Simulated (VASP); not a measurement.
# KCd6P4 in VASP: reference runs

Aim: a first look at KCd6P4 with PBE, on the cell as given.

Everything below comes from runs of VASP 6.6.1. Logs are shortened: lines on timing, memory, paths and dates and some standing lists are left out, and cuts for length are marked.

### Step 1. The cell of the first run

The cell holds a slab with vacuum, 11 atoms: a = 4.353 Å, b = 4.353 Å, c = 29.027 Å, α = 90.00°, β = 90.00°, γ = 120.00°.

### Step 2. Single point, PBE (the (0 0 1) slab of KCd4P3, cut from the database cell, not relaxed)

INCAR reads:

```
SYSTEM = KCd6P4
  PREC = Accurate
  ENCUT = 520
  EDIFF = 1E-7
  ISMEAR = -1
  SIGMA = 0.05
  LREAL = .False.
  LASPH = .True.
  NELM = 60
  ALGO = Normal
  ISIF = 2
  LWAVE = .False.
  LCHARG = .False.
  LDIPOL = .True.
  IDIPOL = 3
  DIPOL = 0.5 0.5 0.500
  GGA = PE
  NBANDS = 62
```

KPOINTS reads:

```
Automatic mesh
0
Gamma
  7 7 1
  0 0 0
```

POSCAR reads:

```
KCd6P4
1.0
    4.3534021682      0.0000000000      0.0000000000
   -2.1767010841      3.7701568705      0.0000000000
    0.0000000000      0.0000000000     29.0271552246
Cd P K
6 4 1
Direct
    0.0000000000      0.0000000000      0.2583787471
    0.3333333333      0.6666666667      0.3353234290
    0.6666666667      0.3333333333      0.4068806018
    0.3333333333      0.6666666667      0.5931193982
    0.6666666667      0.3333333333      0.6646765710
    0.0000000000      0.0000000000      0.7416212529
    0.6666666667      0.3333333333      0.2968510881
    0.3333333333      0.6666666667      0.4239735512
    0.6666666667      0.3333333333      0.5760264488
    0.3333333334      0.6666666667      0.7031489119
    0.0000000000      0.0000000000      0.5000000000
```

Potentials or basis: VASP PAW PBE potentials, release 64 (Cd, P, K_sv).

The run is started by

```sh
$ cat potpaw_PBE.64/Cd/POTCAR potpaw_PBE.64/P/POTCAR potpaw_PBE.64/K_sv/POTCAR > POTCAR
$ mpirun -np 1 vasp_std > vasp.out
```

OUTCAR:

```text
SYSTEM = KCd6P4
   PREC = Accurate
   ENCUT = 520
   EDIFF = 1E-7
   ISMEAR = -1
   LREAL = .False.
   LASPH = .True.
   NELM = 60
   ISIF = 2
   GGA = PE

 ion  position               nearest neighbor table
   1  0.000  0.000  0.258-   7 2.75   7 2.75   7 2.75   2 3.36   2 3.36   2 3.36
   2  0.333  0.667  0.335-   8 2.57   7 2.75   7 2.75   7 2.75   3 3.26   3 3.26   3 3.26   1 3.36
                             1 3.36   1 3.36
   3  0.667  0.333  0.407-   8 2.56   8 2.56   8 2.56   7 3.19   2 3.26   2 3.26   2 3.26  11 3.69
                            11 3.69  11 3.69
   4  0.333  0.667  0.593-   9 2.56   9 2.56   9 2.56  10 3.19   5 3.26   5 3.26   5 3.26  11 3.69
                            11 3.69  11 3.69
   5  0.667  0.333  0.665-   9 2.57  10 2.75  10 2.75  10 2.75   4 3.26   4 3.26   4 3.26   6 3.36
                             6 3.36   6 3.36
   6  0.000  0.000  0.742-  10 2.75  10 2.75  10 2.75   5 3.36   5 3.36   5 3.36
   7  0.667  0.333  0.297-   2 2.75   2 2.75   2 2.75   1 2.75   1 2.75   1 2.75   3 3.19
   8  0.333  0.667  0.424-   3 2.56   3 2.56   3 2.56   2 2.57  11 3.34  11 3.34  11 3.34
   9  0.667  0.333  0.576-   4 2.56   4 2.56   4 2.56   5 2.57  11 3.34  11 3.34  11 3.34
  10  0.333  0.667  0.703-   5 2.75   5 2.75   5 2.75   6 2.75   6 2.75   6 2.75   4 3.19
  11  0.000  0.000  0.500-   8 3.34   9 3.34   8 3.34   9 3.34   9 3.34   8 3.34   3 3.69   4 3.69
                             4 3.69   3 3.69   4 3.69   3 3.69

  LATTYP: Found a hexagonal cell.
 ALAT       =     4.3534021682
 C/A-ratio  =     6.6676943924

  Lattice vectors:

 A1 = (   4.3534021682,   0.0000000000,   0.0000000000)
 A2 = (  -2.1767010841,   3.7701568705,   0.0000000000)
 A3 = (   0.0000000000,   0.0000000000,  29.0271552246)

Analysis of symmetry for initial positions (statically):
=====================================================================
 Subroutine PRICEL returns:
 Original cell was already a primitive cell.

 Routine SETGRP: Setting up the symmetry group for a
 hexagonal supercell.

 Subroutine GETGRP returns: Found 12 space group operations
 (whereof 12 operations were pure point group operations)
 out of a pool of 24 trial point group operations.

The static configuration has the point symmetry D_3d.

Analysis of symmetry for dynamics (positions and initial velocities):
=====================================================================
 Subroutine PRICEL returns:
 Original cell was already a primitive cell.

 Routine SETGRP: Setting up the symmetry group for a
 hexagonal supercell.

 Subroutine GETGRP returns: Found 12 space group operations
 (whereof 12 operations were pure point group operations)
 out of a pool of 24 trial point group operations.

The dynamic configuration has the point symmetry D_3d.

 Subroutine INISYM returns: Found 12 space group operations
 (whereof 12 operations are pure point group operations),
 and found     1 'primitive' translations

----------------------------------------------------------------------------------------

                                     Primitive cell

  volume of cell :     476.4230

  direct lattice vectors                    reciprocal lattice vectors
     4.353402168  0.000000000  0.000000000     0.229705403  0.132620476  0.000000000
    -2.176701084  3.770156871  0.000000000     0.000000000  0.265240953  0.000000000
     0.000000000  0.000000000 29.027155225     0.000000000  0.000000000  0.034450500

  length of vectors
     4.353402168  4.353402168 29.027155225     0.265240953  0.265240953  0.034450500

  position of ions in fractional coordinates (direct lattice)
     0.000000000  0.000000000  0.258378747
     0.333333333  0.666666667  0.335323429
     0.666666667  0.333333333  0.406880602
     0.333333333  0.666666667  0.593119398
     0.666666667  0.333333333  0.664676571
     0.000000000  0.000000000  0.741621253
     0.666666667  0.333333333  0.296851088
     0.333333333  0.666666667  0.423973551
     0.666666667  0.333333333  0.576026449
     0.333333333  0.666666667  0.703148912
     0.000000000  0.000000000  0.500000000

  ion indices of the primitive-cell ions
   primitive index   ion index
                 1           1
                 2           2
                 3           3
                 4           4
                 5           5
                 6           6
                 7           7
                 8           8
                 9           9
                10          10
                11          11

----------------------------------------------------------------------------------------

 KPOINTS: Automatic mesh

Automatic generation of k-mesh.
 Grid dimensions read from file:
 generate k-points for:    7    7    1

 Generating k-lattice:

  Cartesian coordinates                     Fractional coordinates (reciprocal lattice)
     0.032815058  0.018945782  0.000000000     0.142857143  0.000000000  0.000000000
     0.000000000  0.037891565  0.000000000     0.000000000  0.142857143  0.000000000
     0.000000000  0.000000000  0.034450500     0.000000000  0.000000000  1.000000000

  Length of vectors
     0.037891565  0.037891565  0.034450500

  Shift w.r.t. Gamma in fractional coordinates (k-lattice)
     0.000000000  0.000000000  0.000000000

 Subroutine IBZKPT returns following result:
 ===========================================

 Found      8 irreducible k-points:

 Following reciprocal coordinates:
            Coordinates               Weight
  0.000000  0.000000  0.000000      1.000000
  0.142857  0.000000  0.000000      6.000000
  0.285714  0.000000  0.000000      6.000000
  0.428571  0.000000  0.000000      6.000000
  0.142857  0.142857  0.000000      6.000000
  0.285714  0.142857  0.000000     12.000000
  0.428571  0.142857  0.000000      6.000000
  0.285714  0.285714  0.000000      6.000000
   k-points           NKPTS =      8   k-points in BZ     NKDIM =      8   number of bands    NBANDS=     62
   number of dos      NEDOS =    301   number of ions     NIONS =     11
   total plane-waves  NPLWV = 221184
   dimension x,y,z NGX =    32 NGY =   32 NGZ =  216
   dimension x,y,z NGXF=    64 NGYF=   64 NGZF=  432
   ions per type =               6   4   1
   NGX,Y,Z   is equivalent  to a cutoff of  12.22, 12.22, 12.37 a.u.
   NGXF,Y,Z  is equivalent  to a cutoff of  24.44, 24.44, 24.74 a.u.
 SYSTEM =  KCd6P4
   PREC   = accura    normal or accurate (medium, high low for compatibility)
   ISTART =      0    job   : 0-new  1-cont  2-samecut
   ICHARG =      2    charge: 1-file 2-atom 10-const
   ISPIN  =      1    spin polarized calculation?
   LNONCOLLINEAR =      F non collinear calculations
   LSORBIT =      F    spin-orbit coupling
   LASPH  =      T    aspherical Exc in radial PAW
   ENCUT  =  520.0 eV  38.22 Ry    6.18 a.u.   8.09  8.09 53.97*2*pi/ulx,y,z
   NELM   =     60;   NELMIN=  2; NELMDL= -5     # of ELM steps
   EDIFF  = 0.1E-06   stopping-criterion for ELM
   LREAL  =      F    real-space projection
   EDIFFG = 0.1E-05   stopping-criterion for IOM
   NSW    =      0    number of steps for IOM
   IBRION =     -1    ionic relax: 0-MD 1-quasi-New 2-CG
   NFREE  =      0    steps in history (QN), initial steepest desc. (CG)
   ISIF   =      2    stress and relaxation
   ISYM   =      2    0-nonsym 1-usesym 2-fastsym
   POTIM  = 0.5000    time-step for ionic-motion
   TEBEG  =    0.0;   TEEND  =   0.0 temperature during run
   PSTRESS=    0.0 pullay stress
   NELECT =     101.0000    total number of electrons
   NUPDOWN=      -1.0000    fix difference up-down
   EMIN   =  10.00;   EMAX   =-10.00  energy-range for DOS
   EFERMI =   0.00;   METHOD = LEGACY
   ISMEAR =    -1;   SIGMA  =   0.05  broadening in eV -4-tet -1-fermi 0-gaus
   EFERMI_NEDOS =   21; number of points for ismear=-14 and -15
   IALGO  =     38    algorithm
   IMIX   =      4    mixing-type and parameters
     AMIX     =   0.40;   BMIX     =  1.00
     AMIX_MAG =   1.60;   BMIX_MAG =  1.00
  volume/ion in A,a.u.               =      43.31       292.28
  Fermi-wavevector in a.u.,A,eV,Ry     =   0.976153  1.844661 12.964637  0.952874
  Thomas-Fermi vector in A             =   2.106749
   LORBIT       =      0    0 simple, 1 ext, 2 COOP (PROOUT), +10 PAW based schemes
   GGA     = PE    functional components
   LHFCALC =     F    Hartree Fock is set to
   AEXX    =    0.0000 exact exchange contribution
   IVDW    =     0    specifies the selected vdW correction
   LEPSILON=     F    determine dielectric tensor
   LRPA    =     F    only Hartree local field effects (RPA)
 non-spin polarized calculation
  energy-cutoff  :      520.00
  volume of cell :      476.42
 maximum number of plane-waves:     12870
   NGX = 17   NGY = 17   NGZ =107

 number of electron     100.9999997 magnetization

 dipolmoment           0.000000      0.000000      0.000000 electrons x Angstroem

 Free energy of the ion-electron system (eV)
  ---------------------------------------------------
  ext. energy  EPLUGINS =         0.00000000
  ---------------------------------------------------
  free energy    TOTEN  =       -27.32801899 eV

  energy without entropy =      -27.28919860  energy(sigma->0) =      -27.30860880

 E-fermi :   0.2813     XC(G=0):  -5.8437

 val. band max:        0.2323250835   @ k =   0.2857   0.0000   0.0000
 cond. band min:       0.3037305745   @ k =   0.4286   0.1429   0.0000
 fundamental gap:      0.0714054910
 Fermi energy:         0.2812714026

 k-point     1 :       0.0000    0.0000    0.0000
  band No.  band energies     occupation
      1     -30.4406      2.00000
      2     -14.0263      2.00000
      3     -13.9212      2.00000
      4     -13.9212      2.00000
      5     -11.1480      2.00000
      6     -11.1029      2.00000
[... 509 lines left out ...]
     61       4.1403      0.00000
     62       4.2198      0.00000

------------------------ aborting loop because EDIFF is reached ----------------------------------------

 vacuum level on the upper side and lower side of the slab       (xc-potential included)        -0.099        -0.099

  FORCE on cell =-STRESS in cart. coord.  units (eV):
  Direction    XX          YY          ZZ          XY          YZ          ZX
  --------------------------------------------------------------------------------------
  -------------------------------------------------------------------------------------
  Total        2.1313631      2.1313631      2.6592771      0.0000000      0.0000000      0.0000000
  in kB        7.1676262      7.1676262      8.9429641      0.0000000      0.0000000      0.0000000
  external PRESSURE =       7.7594055 kB  Pullay stress =       0.0000000 kB

 VOLUME and BASIS-vectors are now :
 -----------------------------------------------------------------------------
  energy-cutoff  :      520.00
  volume of cell :      476.42
      direct lattice vectors                 reciprocal lattice vectors
     4.353402168  0.000000000  0.000000000     0.229705403  0.132620476  0.000000000
    -2.176701084  3.770156871  0.000000000     0.000000000  0.265240953  0.000000000
     0.000000000  0.000000000 29.027155225     0.000000000  0.000000000  0.034450500

 POSITION                                       TOTAL-FORCE (eV/Angst)
 -----------------------------------------------------------------------------------
      0.00000      0.00000      7.50000         0.000000     -0.000000      0.291993
     -0.00000      2.51344      9.73349         0.000000     -0.000000     -0.069981
      2.17670      1.25672     11.81059         0.000000     -0.000000      0.028311
     -0.00000      2.51344     17.21657        -0.000000      0.000000     -0.028311
      2.17670      1.25672     19.29367         0.000000     -0.000000      0.069981
      0.00000      0.00000     21.52716        -0.000000      0.000000     -0.291993
      2.17670      1.25672      8.61674         0.000000      0.000000     -0.617308
     -0.00000      2.51344     12.30675        -0.000000      0.000000      0.228806
      2.17670      1.25672     16.72041        -0.000000     -0.000000     -0.228806
      0.00000      2.51344     20.41041        -0.000000     -0.000000      0.617308
      0.00000      0.00000     14.51358         0.000000     -0.000000      0.000000
 -----------------------------------------------------------------------------------
    total drift:                               -0.000000      0.000000     -0.000000

  FREE ENERGIE OF THE ION-ELECTRON SYSTEM (eV)
  ---------------------------------------------------
  free  energy   TOTEN  =       -27.3280189927 eV

  energy  without entropy=      -27.2891986036  energy(sigma->0) =      -27.30860880

 vacuum level on the upper side and lower side of the slab         3.424         3.424
```

Wall time 4.9 min (1 thread of AMD EPYC 9R45 (Zen 5), shared host); peak memory 0.58 GiB.

What came out:

| Item | Value |
| --- | --- |
| Free energy | -27.3280 eV |
| Largest force | 0.617 eV/Å |
| Band gap on the k mesh | none (metal or under the smearing width) |

Forces in eV/Å, atoms in the order of the input:
```
Cd   0.000  0.000  0.292
Cd   0.000  0.000 -0.070
Cd   0.000  0.000  0.028
Cd   0.000  0.000 -0.028
Cd   0.000  0.000  0.070
Cd   0.000  0.000 -0.292
P    0.000  0.000 -0.617
P    0.000  0.000  0.229
P    0.000  0.000 -0.229
P    0.000  0.000  0.617
K    0.000  0.000  0.000
```
